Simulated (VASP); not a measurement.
**KCdF3: single point with PBEsol**

Crystal: KCdF3.

```
CELL_PARAMETERS angstrom
4.39862 0.27491 0.27491
0.27491 4.39862 0.27491
0.27491 0.27491 4.39862
ATOMIC_POSITIONS crystal
K 0.00000 0.00000 0.00000
Cd 0.50000 0.50000 0.50000
F 0.00000 0.50000 0.50000
F 0.50000 0.00000 0.50000
F 0.50000 0.50000 0.00000
```

The cell comes from a database or a generator and needn't be the stable form of this composition.

```
Program                : VASP 6.6.1
Task                   : single point
Functional             : PBEsol
Potentials or basis    : VASP PAW PBE potentials, release 64 (K_sv, Cd, F)
Cutoff                 : 520 eV
k mesh                 : 6 × 6 × 6
Occupations            : gaussian, width 0.05 eV
Spin                   : no spin polarisation
Dipole correction      : no
Further INCAR settings : ALGO = Fast; EDIFF = 1e-07; NBANDS = 29
```

| Quantity | Value |
| --- | --- |
| Pressure | 0.0 GPa |
| Band gap on the k mesh | 2.88 eV, indirect (least direct gap 4.16 eV) |

Stress tensor (GPa, compression positive):
```
-0.04 -1.64 -1.64
-1.64 -0.04 -1.64
-1.64 -1.64 -0.04
```

Levels at points of the mesh, in eV from the valence-band top:
```
           k point  band 19  band 20  band 21  band 22  band 23  band 24
(0.00, 0.00, 0.00)    -1.46    -1.28    -1.28     2.88     8.32     8.32
(0.50, 0.00, 0.00)    -1.52    -1.45    -1.34     5.41     6.84     8.61
(0.50, 0.50, 0.00)    -1.55    -1.19     0.00     6.67     8.35     8.56
(0.50, 0.50, 0.50)    -1.16     0.00     0.00     7.42     7.42     8.27
```

Run time: 52 s on 1 thread of Intel(R) Xeon(R) 6975P-C (Granite Rapids), on a shared host, peak memory 0.24 GiB.

Caveat: the PAW data sets were made with another functional, which shifts forces and pressure a little. A k mesh can miss the band edges.
